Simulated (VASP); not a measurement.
# Driving VASP from ASE on Bi2TeSe2 (Skippenite), part 2 of 4

Do ASE scripts that read Bi2TeSe2 (Skippenite) from different structure formats give one answer, and do several routes find one equilibrium volume? All runs use r2SCAN. Left out of this account: 1 further run (self-consistent run: a reference on another mesh). The start is a cell from a database of measured crystal structures.

VASP 6.6.1; r2SCAN; plane waves and PAW (Bi_d, Te, Se).

So far. Step 2 (Self-consistent run (r2SCAN, through ASE)): The pressure is 3.78 GPa and the largest force 2.041 eV/Å, so the cell is not at a minimum at these settings.

**3. Self-consistent run (r2SCAN, through ASE), try 2**

System of this step: Bi2TeSe2 (Skippenite). It takes space group R-3m (No. 166, trigonal). Conventional cell: a = 4.183 Å, b = 4.183 Å, c = 29.137 Å, α = 90.00°, β = 90.00°, γ = 120.00°. Bi has 3 Se at 2.93 Å and 3 Te at 3.06 Å nearest. Nearest to Te lie 6 Bi at 3.06 Å. Nearest to Se lie 3 Bi at 2.93 Å. Farther neighbours and most contacts between anions are not listed.

The single point through ASE, with the structure read from a CIF with its space group. The file expands to the conventional cell of 15 atoms, on a 6×6×1 mesh.

File run.py:

```python
import numpy as np
from ase.calculators.vasp import Vasp
from ase.io import read
from ase.dft.bandgap import bandgap

atoms = read('Bi2TeSe2.cif')

calc = Vasp(
    xc='r2scan',
    pp='PBE',
    prec='Accurate',
    encut=400,
    ediff=1e-06,
    nelm=100,
    ismear=-1,
    sigma=0.05,
    lreal=False,
    algo='Normal',
    lasph=True,
    nbands=89,
    lorbit=11,
    lwave=False,
    lcharg=False,
    kpar=4,
    isif=2,
    pp_version='64',
    setups={'Bi': '_d', 'Te': '', 'Se': ''},
    kpts=(6, 6, 1),
    gamma=True,
    txt='vasp.out',
)
atoms.calc = calc

print("energy (eV):", round(atoms.get_potential_energy(), 6))
print("Fermi level (eV):", round(calc.get_fermi_level(), 4))
print("forces (eV/A):")
print(np.round(atoms.get_forces(), 4))
print("stress (GPa, Voigt, tension positive):", np.round(atoms.get_stress() * 160.21766, 3))
gap, p1, p2 = bandgap(calc, direct=False)
print("gap on the mesh (eV):", round(gap, 4))
```

File Bi2TeSe2.cif:

```cif
data_Bi2TeSe2
_cell_length_a 4.18300000
_cell_length_b 4.18300000
_cell_length_c 29.13700000
_cell_angle_alpha 90.00000000
_cell_angle_beta 90.00000000
_cell_angle_gamma 120.00000000
_space_group_name_H-M_alt 'R-3m'
_space_group_name_Hall '-R 3 2"'
_space_group_IT_number 166
loop_
_space_group_symop_operation_xyz
'x,y,z'
'-x,-y,-z'
'-y,x-y,z'
'y,-x+y,-z'
'-x+y,-x,z'
'x-y,x,-z'
'y,x,-z'
'-y,-x,z'
'x-y,-y,-z'
'-x+y,y,z'
'-x,-x+y,-z'
'x,x-y,z'
'x+2/3,y+1/3,z+1/3'
'-x+2/3,-y+1/3,-z+1/3'
'-y+2/3,x-y+1/3,z+1/3'
'y+2/3,-x+y+1/3,-z+1/3'
'-x+y+2/3,-x+1/3,z+1/3'
'x-y+2/3,x+1/3,-z+1/3'
'y+2/3,x+1/3,-z+1/3'
'-y+2/3,-x+1/3,z+1/3'
'x-y+2/3,-y+1/3,-z+1/3'
'-x+y+2/3,y+1/3,z+1/3'
'-x+2/3,-x+y+1/3,-z+1/3'
'x+2/3,x-y+1/3,z+1/3'
'x+1/3,y+2/3,z+2/3'
'-x+1/3,-y+2/3,-z+2/3'
'-y+1/3,x-y+2/3,z+2/3'
'y+1/3,-x+y+2/3,-z+2/3'
'-x+y+1/3,-x+2/3,z+2/3'
'x-y+1/3,x+2/3,-z+2/3'
'y+1/3,x+2/3,-z+2/3'
'-y+1/3,-x+2/3,z+2/3'
'x-y+1/3,-y+2/3,-z+2/3'
'-x+y+1/3,y+2/3,z+2/3'
'-x+1/3,-x+y+2/3,-z+2/3'
'x+1/3,x-y+2/3,z+2/3'
loop_
_atom_site_label
_atom_site_type_symbol
_atom_site_symmetry_multiplicity
_atom_site_Wyckoff_symbol
_atom_site_fract_x
_atom_site_fract_y
_atom_site_fract_z
_atom_site_occupancy
Bi1 Bi 6 c 0.3333333333 0.6666666667 0.0647266667 1
Te1 Te 3 a 0.0000000000 0.0000000000 0.0000000000 1
Se1 Se 6 c 0.0000000000 0.0000000000 0.2116000000 1
```

Potentials, in the order of the species: Bi_d, Te and Se (PBE family, release 64).

Started as:

```
export ASE_VASP_COMMAND="mpirun -np 4 vasp_std"
python run.py
```

Log:

```text
energy (eV): -516.751683
Fermi level (eV): 5.822
forces (eV/A):
[[ 0.      0.      2.0284]
 [-0.     -0.     -2.0284]
 [ 0.      0.      2.0284]
 [ 0.     -0.     -2.0284]
 [ 0.      0.      2.0284]
 [-0.     -0.     -2.0284]
 [-0.      0.      0.    ]
 [-0.      0.      0.    ]
 [-0.      0.      0.    ]
 [-0.     -0.      0.6981]
 [-0.      0.     -0.6981]
 [-0.     -0.      0.6981]
 [-0.      0.     -0.6981]
 [ 0.     -0.      0.6981]
 [-0.      0.     -0.6981]]
stress (GPa, Voigt, tension positive): [-3.631 -3.631 -4.017 -0.     0.    -0.   ]
gap on the mesh (eV): 0.7567
```

Wall time 4.4 min (4 MPI ranks of Intel Xeon Platinum 8259CL at 2.50GHz (Skylake/Cascade Lake), shared host); peak memory 1.9 GiB.

The INCAR that ASE wrote:

```
ENCUT = 400.000000
SIGMA = 0.050000
EDIFF = 1.00e-06
ALGO = Normal
METAGGA = R2SCAN
PREC = Accurate
ISIF = 2
ISMEAR = -1
KPAR = 4
LORBIT = 11
NBANDS = 89
NELM = 100
LASPH = .TRUE.
LCHARG = .FALSE.
LWAVE = .FALSE.
LREAL = .FALSE.
```

ASE turned this into the KPOINTS:

```
KPOINTS created by Atomic Simulation Environment
0
Gamma
6 6 1
0 0 0
```

vasp.out:

```text
[banner, memory and clock lines left out]
running    4 mpi-ranks, on    1 nodes
 distrk:  each k-point on    1 cores,    4 groups
 distr:  one band on    1 cores,    1 groups

 POSCAR found type information on POSCAR BiTeSe
 POSCAR found :  3 types and      15 ions
 [... a notice as in an earlier step ...]

 LDA part: xc-table for (None), standard interpolation
 POSCAR, INCAR and KPOINTS ok, starting setup
 FFT: planning ... GRIDC
 FFT: planning ... GRID_SOFT
 FFT: planning ... GRID
 WAVECAR not read
 entering main loop
       N       E                     dE             d eps       ncg     rms          rms(c)
DAV:   1     0.973951715430E+03    0.97395E+03   -0.58260E+04  1246   0.141E+03
DAV:   2    -0.338764811047E+03   -0.13127E+04   -0.12647E+04  1326   0.402E+02
DAV:   3    -0.536028506076E+03   -0.19726E+03   -0.18815E+03  1510   0.178E+02
DAV:   4    -0.548572728201E+03   -0.12544E+02   -0.12302E+02  1452   0.453E+01
DAV:   5    -0.549200643969E+03   -0.62792E+00   -0.62592E+00  1668   0.963E+00    0.109E+01
DAV:   6    -0.516312485730E+03    0.32888E+02   -0.10463E+01  1547   0.234E+01    0.894E+00
DAV:   7    -0.516675016244E+03   -0.36253E+00   -0.27685E+00  1411   0.447E+00    0.503E+00
DAV:   8    -0.516747371632E+03   -0.72355E-01   -0.33096E-01  1659   0.285E+00    0.150E+00
DAV:   9    -0.516751445994E+03   -0.40744E-02   -0.72326E-02  1426   0.102E+00    0.862E-01
DAV:  10    -0.516751512289E+03   -0.66295E-04   -0.10177E-02  1683   0.331E-01    0.623E-01
DAV:  11    -0.516751870713E+03   -0.35842E-03   -0.34951E-03  1401   0.291E-01    0.165E-01
DAV:  12    -0.516751639998E+03    0.23071E-03   -0.50775E-04  1674   0.980E-02    0.352E-02
DAV:  13    -0.516751694190E+03   -0.54193E-04   -0.23494E-04  1360   0.443E-02    0.454E-02
DAV:  14    -0.516751693730E+03    0.45991E-06   -0.14004E-05  1428   0.165E-02    0.155E-02
DAV:  15    -0.516751695784E+03   -0.20541E-05   -0.76326E-06  1192   0.110E-02    0.310E-03
DAV:  16    -0.516751695867E+03   -0.82609E-07   -0.54749E-07   806   0.354E-03
   1 F= -.51675170E+03 E0= -.51675168E+03  d E =-.253688E-04
```

From OUTCAR (step 3):

```text
  LATTYP: Found a hexagonal cell.
 ALAT       =     4.1830000000
 C/A-ratio  =     6.9655749462

The static configuration has the point symmetry D_3d.

 Found      7 irreducible k-points:

   k-points           NKPTS =      7   k-points in BZ     NKDIM =      7   number of bands    NBANDS=     89

   dimension x,y,z NGX =    28 NGY =   28 NGZ =  192
   dimension x,y,z NGXF=    56 NGYF=   56 NGZF=  384

   ENCUT  =  400.0 eV  29.40 Ry    5.42 a.u.   6.82  6.82 47.52*2*pi/ulx,y,z

   NELECT =     144.0000    total number of electrons

 E-fermi :   5.8220

 k-point     1 :       0.0000    0.0000    0.0000
  band No.  band energies     occupation
    ...
     68       4.3575      2.00000
     69       4.3575      2.00000
     70       5.1408      2.00000
     71       5.1408      2.00000
     72       5.4433      1.99897
     73       6.2000      0.00104
     74       6.5091      0.00000
     75       6.5091      0.00000
     76       6.5238      0.00000
     77       6.5238      0.00000
    ...

 k-point     2 :       0.1667    0.0000    0.0000
  band No.  band energies     occupation
    ...
     68       4.4299      2.00000
     69       4.5337      2.00000
     70       4.9264      2.00000
     71       5.0534      2.00000
     72       5.1439      2.00000
     73       6.6463      0.00000
     74       6.7318      0.00000
     75       6.9091      0.00000
     76       6.9840      0.00000
     77       7.0278      0.00000
    ...

  Total       10.0047832     10.0047832     11.0687687      0.0000000      0.0000000     -0.0000000
  in kB       36.3050525     36.3050525     40.1660108      0.0000000      0.0000000     -0.0000000
  external PRESSURE =      37.5920386 kB  Pullay stress =       0.0000000 kB

  energy-cutoff  :      400.00
  volume of cell :      441.52
      direct lattice vectors                 reciprocal lattice vectors
     4.183000000  0.000000000  0.000000000     0.239062874  0.138023014  0.000000000
    -2.091500000  3.622584264  0.000000000     0.000000000  0.276046029  0.000000000
     0.000000000  0.000000000 29.137000000     0.000000000  0.000000000  0.034320623

 POSITION                                       TOTAL-FORCE (eV/Angst)
 -----------------------------------------------------------------------------------
     -0.00000      2.41506      1.88594         0.000000      0.000000      2.028421
      2.09150      1.20753     27.25106        -0.000000     -0.000000     -2.028421
      4.18300      0.00000     11.59827         0.000000      0.000000      2.028421
      0.00000      2.41506      7.82639         0.000000     -0.000000     -2.028421
      2.09150      1.20753     21.31061         0.000000      0.000000      2.028421
     -2.09150      3.62258     17.53873        -0.000000     -0.000000     -2.028421
      0.00000      0.00000      0.00000        -0.000000      0.000000      0.000000
      2.09150      1.20753      9.71233        -0.000000      0.000000      0.000000
      0.00000      2.41506     19.42467        -0.000000      0.000000      0.000000
      0.00000      0.00000      6.16539        -0.000000     -0.000000      0.698093
      0.00000      0.00000     22.97161        -0.000000      0.000000     -0.698093
      2.09150      1.20753     15.87772        -0.000000     -0.000000      0.698093
      2.09150      1.20753      3.54694        -0.000000      0.000000     -0.698093
      0.00000      2.41506     25.59006         0.000000     -0.000000      0.698093
      0.00000      2.41506     13.25928        -0.000000      0.000000     -0.698093
 -----------------------------------------------------------------------------------
    total drift:                               -0.000000     -0.000000      0.000000

  FREE ENERGIE OF THE ION-ELECTRON SYSTEM (eV)
  ---------------------------------------------------
  free  energy   TOTEN  =      -516.7516958671 eV

  energy  without entropy=     -516.7516704982  energy(sigma->0) =     -516.75168318

 total charge
# of ion       s       p       d       tot
------------------------------------------
    1        1.580   1.104   9.959  12.643
    2        1.580   1.104   9.959  12.643
    3        1.580   1.104   9.959  12.643
    4        1.580   1.104   9.959  12.643
    5        1.580   1.104   9.959  12.643
    6        1.580   1.104   9.959  12.643
    7        1.387   2.100   0.041   3.529
    8        1.387   2.100   0.041   3.529
    9        1.387   2.100   0.041   3.529
   10        1.491   2.278   0.019   3.788
   11        1.491   2.278   0.019   3.788
   12        1.491   2.278   0.019   3.788
   13        1.491   2.278   0.019   3.788
   14        1.491   2.278   0.019   3.788
   15        1.491   2.278   0.019   3.788
--------------------------------------------------
tot         22.584  26.590  59.994 109.167

[... 1 part as in an earlier step ...]

[... 7 further parts left out ...]
```

This step gave:

```
SCF cycles                     : 16
electrons                      : 144
bands                          : 89
irreducible k-points           : 7
free energy (TOTEN)            : -516.7517 eV
Fermi energy                   : 5.822 eV
pressure                       : 3.759 GPa
gap on the k-mesh              : 0.7567 eV
least direct gap on the k-mesh : 0.7567 eV
```

Force by atom:

| atom | x (eV/Å) | y (eV/Å) | z (eV/Å) | size |
| --- | --- | --- | --- | --- |
| Bi1 | 0.00 | 0.00 | 2.03 | 2.03 |
| Bi2 | 0.00 | 0.00 | -2.03 | 2.03 |
| Bi3 | 0.00 | 0.00 | 2.03 | 2.03 |
| Bi4 | 0.00 | 0.00 | -2.03 | 2.03 |
| Bi5 | 0.00 | 0.00 | 2.03 | 2.03 |
| Bi6 | 0.00 | 0.00 | -2.03 | 2.03 |
| Te7 | 0.00 | 0.00 | 0.00 | 0.00 |
| Te8 | 0.00 | 0.00 | 0.00 | 0.00 |
| Te9 | 0.00 | 0.00 | 0.00 | 0.00 |
| Se10 | 0.00 | 0.00 | 0.70 | 0.70 |
| Se11 | 0.00 | 0.00 | -0.70 | 0.70 |
| Se12 | 0.00 | 0.00 | 0.70 | 0.70 |
| Se13 | 0.00 | 0.00 | -0.70 | 0.70 |
| Se14 | 0.00 | 0.00 | 0.70 | 0.70 |
| Se15 | 0.00 | 0.00 | -0.70 | 0.70 |

The energy lies -0.86 meV an atom from the first script, since this cell and mesh sample the zone at other points.

(Part 2 of 4 ends here.)

[Lines on the potential files, build, host, timing and source positions are cut from VASP's logs without a mark.]

[Logs are printed without paths, hosts, clocks, repeated set-up lines and the standing remarks that a program may print on its own settings, such as how far it seeks lower states.]

[Hosts, paths, dates, database ids (printed as entryN), source tags and the programs' standing remarks are cut or masked in the printed files.]

[A measured line is paired with the nearest computed mode of its activity, which favours agreement.]

[In band tables of VASP the shares of atoms and orbitals are scaled to a sum of 1 inside the atoms' spheres.]
